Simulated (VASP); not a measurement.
# Ta3Ru (Cmmm) in VASP: notebook, part 2 of 2

VASP 6.6.1. Earlier steps stand in the parts before.

## (4) Single point, PBEsol (strain +0.015 along x and y, +0.000 along z)

File INCAR:

```
PREC     = Accurate       # precision mode
ENCUT    = 520            # plane-wave cutoff, eV
EDIFF    = 1E-6           # SCF threshold, eV
ISMEAR   = 0              # smearing method
SIGMA    = 0.15           # smearing width, eV
LREAL    = F              # projectors in reciprocal space
LASPH    = T              # aspherical terms in the spheres
NELM     = 80             # most SCF steps
ALGO     = Fast           # electronic algorithm
ISIF     = 2              # what is computed and relaxed
LWAVE    = F              # write WAVECAR
LCHARG   = T              # write CHGCAR
GGA      = PS             # functional
LELF     = T              # ELF
LVHAR    = T            
NBANDS   = 32             # bands
```

File KPOINTS:

```
Automatic mesh
0
Gamma
  18 18 6
```

File POSCAR:

```
Ta3Ru
1.0
    1.6591416286     -2.3528176533      0.0000000000
    1.6591416286      2.3528176533      0.0000000000
    0.0000000000      0.0000000000      8.7457723078
Ta Ru
3 1
Direct
    0.5000000000      0.5000000000      0.7635524487
    0.0000000000      0.0000000000      0.5000000000
    0.5000000000      0.5000000000      0.2364475513
    0.0000000000      0.0000000000      0.0000000000
```

Potentials or basis: VASP PAW PBE potentials, release 64 (Ta_pv, Ru_pv).

On the command line:

```sh
$ cat potpaw_PBE.64/Ta_pv/POTCAR potpaw_PBE.64/Ru_pv/POTCAR > POTCAR
$ mpirun -np 1 vasp_std > vasp.out
```

OUTCAR:

```text
PREC = Accurate
   ENCUT = 520
   EDIFF = 1E-6
   ISMEAR = 0
   LREAL = F
   LASPH = T
   NELM = 80
   ISIF = 2
   GGA = PS

 ion  position               nearest neighbor table
   1  0.500  0.500  0.764-   4 2.65   4 2.65   2 2.84   2 2.84   4 3.13   4 3.13   2 3.29   2 3.29

   2  0.000  0.000  0.500-   1 2.84   3 2.84   1 2.84   3 2.84   1 3.29   3 3.29   1 3.29   3 3.29

   3  0.500  0.500  0.236-   4 2.65   4 2.65   2 2.84   2 2.84   4 3.13   4 3.13   2 3.29   2 3.29

   4  0.000  0.000  0.000-   1 2.65   3 2.65   1 2.65   3 2.65   1 3.13   3 3.13   1 3.13   3 3.13

  LATTYP: Found a base centered orthorhombic cell.
 ALAT       =     3.3182832572
 B/A-ratio  =     1.4180933157
 C/A-ratio  =     2.6356316293

  Lattice vectors:

 A1 = (   1.6591416286,  -2.3528176533,   0.0000000000)
 A2 = (   1.6591416286,   2.3528176533,   0.0000000000)
 A3 = (   0.0000000000,   0.0000000000,   8.7457723078)

Analysis of symmetry for initial positions (statically):
=====================================================================
 Subroutine PRICEL returns:
 Original cell was already a primitive cell.

 Routine SETGRP: Setting up the symmetry group for a
 base centered orthorhombic supercell.

 Subroutine GETGRP returns: Found  8 space group operations
 (whereof  8 operations were pure point group operations)
 out of a pool of  8 trial point group operations.

The static configuration has the point symmetry D_2h.

Analysis of symmetry for dynamics (positions and initial velocities):
=====================================================================
 Subroutine PRICEL returns:
 Original cell was already a primitive cell.

 Routine SETGRP: Setting up the symmetry group for a
 base centered orthorhombic supercell.

 Subroutine GETGRP returns: Found  8 space group operations
[... 117 lines left out ...]
   PSTRESS=    0.0 pullay stress
   NELECT =      47.0000    total number of electrons
   NUPDOWN=      -1.0000    fix difference up-down
   EMIN   =  10.00;   EMAX   =-10.00  energy-range for DOS
   EFERMI =   0.00;   METHOD = LEGACY
   ISMEAR =     0;   SIGMA  =   0.15  broadening in eV -4-tet -1-fermi 0-gaus
   EFERMI_NEDOS =   21; number of points for ismear=-14 and -15
   IALGO  =     68    algorithm
   IMIX   =      4    mixing-type and parameters
     AMIX     =   0.40;   BMIX     =  1.00
     AMIX_MAG =   1.60;   BMIX_MAG =  1.00
  volume/ion in A,a.u.               =      17.07       115.20
  Fermi-wavevector in a.u.,A,eV,Ry     =   1.445465  2.731532 28.427580  2.089368
  Thomas-Fermi vector in A             =   2.563644
   LORBIT       =      0    0 simple, 1 ext, 2 COOP (PROOUT), +10 PAW based schemes
   GGA     = PS    functional components
   LHFCALC =     F    Hartree Fock is set to
   AEXX    =    0.0000 exact exchange contribution
   IVDW    =     0    specifies the selected vdW correction
   LEPSILON=     F    determine dielectric tensor
   LRPA    =     F    only Hartree local field effects (RPA)
 non-spin polarized calculation
 RMM-DIIS sequential band-by-band and
 Gauss-broadening in eV      SIGMA  =   0.15
  energy-cutoff  :      520.00
  volume of cell :       68.28
 maximum number of plane-waves:      1864
 NGX is ok and might be reduce to    24
   NGX = 11   NGY = 11   NGZ = 33

 number of electron      46.9999995 magnetization

 Free energy of the ion-electron system (eV)
  ---------------------------------------------------
  ext. energy  EPLUGINS =         0.00000000
  ---------------------------------------------------
  free energy    TOTEN  =       -48.18221415 eV

  energy without entropy =      -48.13651408  energy(sigma->0) =      -48.15936412

 E-fermi :   6.8803     XC(G=0): -12.9869

 val. band max:        6.8793652921   @ k =   0.5000   0.0000   0.3333
 cond. band min:       6.8815752852   @ k =  -0.1667   0.0556   0.3333
 fundamental gap:      0.0022099931
 Fermi energy:         6.8803326388

 k-point     1 :       0.0000    0.0000    0.0000
  band No.  band energies     occupation
      1     -35.9083      2.00000
      2     -35.7127      2.00000
      3     -35.5265      2.00000
      4     -27.4627      2.00000
      5     -27.2125      2.00000
      6     -26.8364      2.00000
[... 829 lines left out ...]
     31      10.1581      0.00000
     32      10.5566      0.00000

 [... further k-points ...]
[... 5 lines left out ...]
  --------------------------------------------------------------------------------------
  -------------------------------------------------------------------------------------
  Total       -2.5496169     -3.1624757     -2.1867839      0.0000000      0.0000000      0.0000000
  in kB      -59.8254005    -74.2058057    -51.3117184      0.0000000      0.0000000      0.0000000
  external PRESSURE =     -61.7809749 kB  Pullay stress =       0.0000000 kB

 VOLUME and BASIS-vectors are now :
 -----------------------------------------------------------------------------
  energy-cutoff  :      520.00
  volume of cell :       68.28
      direct lattice vectors                 reciprocal lattice vectors
     1.659141629 -2.352817653  0.000000000     0.301360650 -0.212511156  0.000000000
     1.659141629  2.352817653  0.000000000     0.301360650  0.212511156  0.000000000
     0.000000000  0.000000000  8.745772308     0.000000000  0.000000000  0.114340960

 POSITION                                       TOTAL-FORCE (eV/Angst)
 -----------------------------------------------------------------------------------
      1.65914      0.00000      6.67786        -0.000000      0.000000      0.067048
      0.00000      0.00000      4.37289         0.000000      0.000000      0.000000
      1.65914      0.00000      2.06792         0.000000      0.000000     -0.067048
      0.00000      0.00000      0.00000         0.000000      0.000000      0.000000
 -----------------------------------------------------------------------------------
    total drift:                                0.000000     -0.000000      0.000000

  FREE ENERGIE OF THE ION-ELECTRON SYSTEM (eV)
  ---------------------------------------------------
  free  energy   TOTEN  =       -48.1822141524 eV

  energy  without entropy=      -48.1365140790  energy(sigma->0) =      -48.15936412
```

Wall time 18 min (1 thread of Intel Xeon Platinum 8559C (Emerald Rapids), shared host); peak memory 0.72 GiB.

What came out:

```
Free energy            : -48.1822 eV
Pressure               : -6.2 GPa
Largest force          : 0.067 eV/Å
Band gap on the k mesh : zero (an odd number of electrons rules out a gap without spin polarisation)
```

Forces in eV/Å, atoms in the order of the input:
```
Ta   0.000  0.000  0.067
Ta   0.000  0.000  0.000
Ta   0.000  0.000 -0.067
Ru   0.000  0.000  0.000
```

Stress tensor (GPa, compression positive):
```
-5.98  0.00  0.00
 0.00 -7.42  0.00
 0.00  0.00 -5.13
```

Levels at points of the mesh, in eV from the Fermi level:
```tsv
k point	band 21	band 22	band 23	band 24	band 25	band 26	band 27	band 28
(0.00, 0.00, 0.00)	-0.95	-0.86	-0.47	-0.02	0.40	0.99	1.84	2.26
(0.50, 0.00, 0.00)	-1.31	-1.09	-0.07	0.12	1.26	1.37	2.78	3.14
(0.50, 0.50, 0.00)	-0.11	-0.09	0.58	0.97	1.04	1.73	3.48	4.02
(0.00, 0.00, 0.50)	-0.47	-0.45	-0.41	0.15	0.40	0.95	1.06	1.08
(0.50, 0.00, 0.50)	-0.66	-0.56	-0.15	0.28	0.30	0.60	3.06	3.33
(0.50, 0.50, 0.50)	-0.63	-0.55	0.69	1.04	2.57	2.90	2.99	3.63
```

Caveat: the cell differs from its parent crystal (strain +0.015 along x and y, +0.000 along z); the cell stands under tension; the PAW data sets were made with another functional, which shifts forces and pressure a little; spin-orbit coupling is left out, which moves the levels of the heavy elements.

## (5) Summary

| cell | further INCAR settings | gap on the mesh (eV) | pressure (GPa) | largest force (eV/Å) |
| --- | --- | --- | --- | --- |
| a = 2.922, b = 2.922, c = 8.877 Å, angles 90.0, 90.0, 109.6°, 4 atoms | ALGO = Fast; EDIFF = 1e-07; NBANDS = 32 | none | -14.7 | 0.17 |
| a = 2.922, b = 2.922, c = 8.483 Å, angles 90.0, 90.0, 109.6°, 4 atoms | ALGO = Fast; EDIFF = 1e-07; NBANDS = 32 | none | -5.0 | 0.06 |
| a = 2.879, b = 2.879, c = 8.746 Å, angles 90.0, 90.0, 109.6°, 4 atoms | ALGO = Fast; EDIFF = 1e-06; NBANDS = 32 | none | -6.2 | 0.07 |

Alike in all rows: task single point; level PBEsol; potentials or basis VASP PAW PBE potentials, release 64 (Ta_pv, Ru_pv); no spin polarisation; k mesh 18 × 18 × 6; cutoff (eV) 520; smearing gaussian 0.15 eV.

Caveats: the PAW data sets were made with another functional, which shifts forces and pressure a little; spin-orbit coupling is left out, which moves the levels of the heavy elements; the cell stands under tension (at least some runs); the stress differs along the axes, from -11 to 0 GPa (at least some runs).

Total energies depend on the potentials used, so only differences within one code and one set of settings carry meaning.
